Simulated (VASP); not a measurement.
# HfPbO3 (Pm-3m) in VASP: notebook, part 2 of 2

VASP 6.6.1.

## (3) Single point, r2SCAN

This run uses another cell than the first one, of 14.06 Å³/atom.

File POSCAR:

```
HfPbO3
1.0
    4.1275900321      0.0000000000      0.0000000000
    0.0000000000      4.1275900321      0.0000000000
    0.0000000000      0.0000000000      4.1275900321
Hf Pb O
1 1 3
Direct
    0.5000000000      0.5000000000      0.5000000000
    0.0000000000      0.0000000000      0.0000000000
    0.0000000000      0.5000000000      0.5000000000
    0.5000000000      0.0000000000      0.5000000000
    0.5000000000      0.5000000000      0.0000000000
```

File INCAR.step1:

```
SYSTEM = HfPbO3
PREC     = Accurate       ! precision mode
ENCUT    = 660            ! plane-wave cutoff, eV
ISMEAR   = 0              ! smearing method
SIGMA    = 0.01           ! smearing width, eV
LREAL    = .FALSE.        ! projectors in reciprocal space
LASPH    = .TRUE.         ! aspherical terms in the spheres
NELM     = 120            ! most SCF steps
NBANDS   = 29             ! bands
GGA      = PE             ! functional
ALGO     = Normal         ! electronic algorithm
EDIFF    = 1E-5           ! SCF threshold, eV
LWAVE    = .TRUE.         ! write WAVECAR
LCHARG   = .FALSE.        ! write CHGCAR
GGA_COMPAT= .FALSE.
```

File INCAR.step2:

```
SYSTEM = HfPbO3
PREC     = Accurate       ! precision mode
ENCUT    = 660            ! plane-wave cutoff, eV
EDIFF    = 1E-6           ! SCF threshold, eV
ISMEAR   = 0              ! smearing method
SIGMA    = 0.01           ! smearing width, eV
LREAL    = .FALSE.        ! projectors in reciprocal space
LASPH    = .TRUE.         ! aspherical terms in the spheres
NELM     = 120            ! most SCF steps
ALGO     = Normal         ! electronic algorithm
ISIF     = 2              ! what is computed and relaxed
LWAVE    = .FALSE.        ! write WAVECAR
LCHARG   = .FALSE.        ! write CHGCAR
METAGGA  = R2SCAN         ! meta-GGA
LMIXTAU  = .TRUE.       
NBANDS   = 29             ! bands
ISTART   = 1            
GGA_COMPAT= .FALSE.
```

File KPOINTS:

```
Automatic mesh
0
G
  5 5 5
  0 0 0
```

Potentials or basis: VASP PAW PBE potentials, release 64 (Hf_pv, Pb_d, O).

The run is started by

```sh
> cat potpaw_PBE.64/Hf_pv/POTCAR potpaw_PBE.64/Pb_d/POTCAR potpaw_PBE.64/O/POTCAR > POTCAR
> cp INCAR.step1 INCAR
> mpirun -np 1 vasp_std > vasp.out
> cp INCAR.step2 INCAR
> mpirun -np 1 vasp_std > vasp.out
```

OUTCAR:

```text
SYSTEM = HfPbO3
   PREC = Accurate
   ENCUT = 660
   EDIFF = 1E-6
   ISMEAR = 0
   LREAL = .FALSE.
   LASPH = .TRUE.
   NELM = 120
   ISIF = 2
   METAGGA = R2SCAN
   ISTART = 1

 ion  position               nearest neighbor table
   1  0.500  0.500  0.500-   3 2.06   4 2.06   5 2.06   5 2.06   4 2.06   3 2.06   2 3.57   2 3.57
                             2 3.57   2 3.57   2 3.57   2 3.57   2 3.57   2 3.57
   2  0.000  0.000  0.000-   3 2.92   4 2.92   5 2.92   3 2.92   4 2.92   3 2.92   5 2.92   3 2.92
                             4 2.92   5 2.92   4 2.92   5 2.92   1 3.57   1 3.57   1 3.57   1 3.57
   3  0.000  0.500  0.500-   1 2.06   1 2.06   2 2.92   2 2.92   2 2.92   2 2.92
   4  0.500  0.000  0.500-   1 2.06   1 2.06   2 2.92   2 2.92   2 2.92   2 2.92
   5  0.500  0.500  0.000-   1 2.06   1 2.06   2 2.92   2 2.92   2 2.92   2 2.92

  LATTYP: Found a simple cubic cell.
 ALAT       =     4.1275900321

  Lattice vectors:

 A1 = (   4.1275900321,   0.0000000000,   0.0000000000)
 A2 = (   0.0000000000,   4.1275900321,   0.0000000000)
 A3 = (   0.0000000000,   0.0000000000,   4.1275900321)

Analysis of symmetry for initial positions (statically):
[... 165 lines left out ...]
 E-fermi :   3.8524     XC(G=0): -11.7032

 val. band max:        3.7138412876   @ k =   0.4000   0.4000   0.4000
 cond. band min:       7.1917456452   @ k =   0.4000   0.0000   0.0000
 fundamental gap:      3.4779043576
 Fermi energy:         3.8523611794

 k-point     1 :       0.0000    0.0000    0.0000
  band No.  band energies     occupation
      1     -25.7683      2.00000
      2     -25.7683      2.00000
      3     -25.7683      2.00000
      4     -14.2606      2.00000
      5     -13.5434      2.00000
      6     -13.5434      2.00000
[... 309 lines left out ...]
     28      16.0247      0.00000
     29      16.0247      0.00000

------------------------ aborting loop because EDIFF is reached ----------------------------------------

  FORCE on cell =-STRESS in cart. coord.  units (eV):
  Direction    XX          YY          ZZ          XY          YZ          ZX
  --------------------------------------------------------------------------------------
  -------------------------------------------------------------------------------------
  Total       -0.5964701     -0.5964701     -0.5964701      0.0000000      0.0000000     -0.0000000
  in kB      -13.5896909    -13.5896909    -13.5896909      0.0000000      0.0000000     -0.0000000
  external PRESSURE =     -13.5896909 kB  Pullay stress =       0.0000000 kB

 VOLUME and BASIS-vectors are now :
 -----------------------------------------------------------------------------
  energy-cutoff  :      660.00
  volume of cell :       70.32
      direct lattice vectors                 reciprocal lattice vectors
     4.127590032  0.000000000  0.000000000     0.242272123  0.000000000  0.000000000
     0.000000000  4.127590032  0.000000000     0.000000000  0.242272123  0.000000000
     0.000000000  0.000000000  4.127590032     0.000000000  0.000000000  0.242272123

 POSITION                                       TOTAL-FORCE (eV/Angst)
 -----------------------------------------------------------------------------------
      2.06380      2.06380      2.06380         0.000000      0.000000      0.000000
      0.00000      0.00000      0.00000         0.000000      0.000000      0.000000
      0.00000      2.06380      2.06380         0.000000      0.000000      0.000000
      2.06380      0.00000      2.06380         0.000000      0.000000      0.000000
      2.06380      2.06380      0.00000         0.000000      0.000000      0.000000
 -----------------------------------------------------------------------------------
    total drift:                                0.000000      0.000000      0.000000

  FREE ENERGIE OF THE ION-ELECTRON SYSTEM (eV)
  ---------------------------------------------------
  free  energy   TOTEN  =      -133.3590124827 eV

  energy  without entropy=     -133.3590124827  energy(sigma->0) =     -133.35901248
```

OSZICAR.step1:

```text
N       E                     dE             d eps       ncg     rms          rms(c)
DAV:   1     0.471804777570E+03    0.47180E+03   -0.24677E+04   580   0.192E+03
DAV:   2     0.687367260615E+01   -0.46493E+03   -0.43784E+03   657   0.505E+02
DAV:   3    -0.472824425410E+02   -0.54156E+02   -0.53249E+02   703   0.164E+02
DAV:   4    -0.490699701470E+02   -0.17875E+01   -0.17820E+01   718   0.299E+01
DAV:   5    -0.491249695240E+02   -0.54999E-01   -0.54985E-01   785   0.538E+00    0.640E+01
DAV:   6    -0.413063001083E+02    0.78187E+01   -0.35959E+01   732   0.367E+01    0.527E+01
DAV:   7    -0.411487453300E+02    0.15755E+00   -0.26201E+00   694   0.950E+00    0.333E+01
DAV:   8    -0.411060309578E+02    0.42714E-01   -0.32657E-01   761   0.604E+00    0.914E+00
DAV:   9    -0.410884419951E+02    0.17589E-01   -0.87993E-02   742   0.202E+00    0.201E+00
DAV:  10    -0.410884666045E+02   -0.24609E-04   -0.31695E-03   817   0.805E-01    0.733E-01
DAV:  11    -0.410886684484E+02   -0.20184E-03   -0.71039E-04   828   0.277E-01    0.774E-02
DAV:  12    -0.410886659539E+02    0.24945E-05   -0.83499E-05   803   0.136E-01
   1 F= -.41088666E+02 E0= -.41088666E+02  d E =-.527874E-16
```

Wall time 2.9 min (1 thread of Intel Xeon 8481C, shared host); peak memory 0.23 GiB.

What came out:

```
Free energy            : -133.3590 eV
Pressure               : -1.4 GPa
Band gap on the k mesh : 3.48 eV (least direct gap 3.61 eV)
```

Levels at points of the mesh, in eV from the valence-band top:
| k point | band 18 | band 19 | band 20 | band 21 | band 22 | band 23 | band 24 | band 25 |
| --- | --- | --- | --- | --- | --- | --- | --- | --- |
| (0.00, 0.00, 0.00) | -0.91 | -0.38 | -0.38 | -0.38 | 4.93 | 4.93 | 4.93 | 7.29 |

Caveat: the PAW data sets were made with another functional, which shifts forces and pressure a little; spin-orbit coupling is left out, which moves the levels of the heavy elements; an odd mesh through Γ misses points on the zone boundary, where band edges can lie.
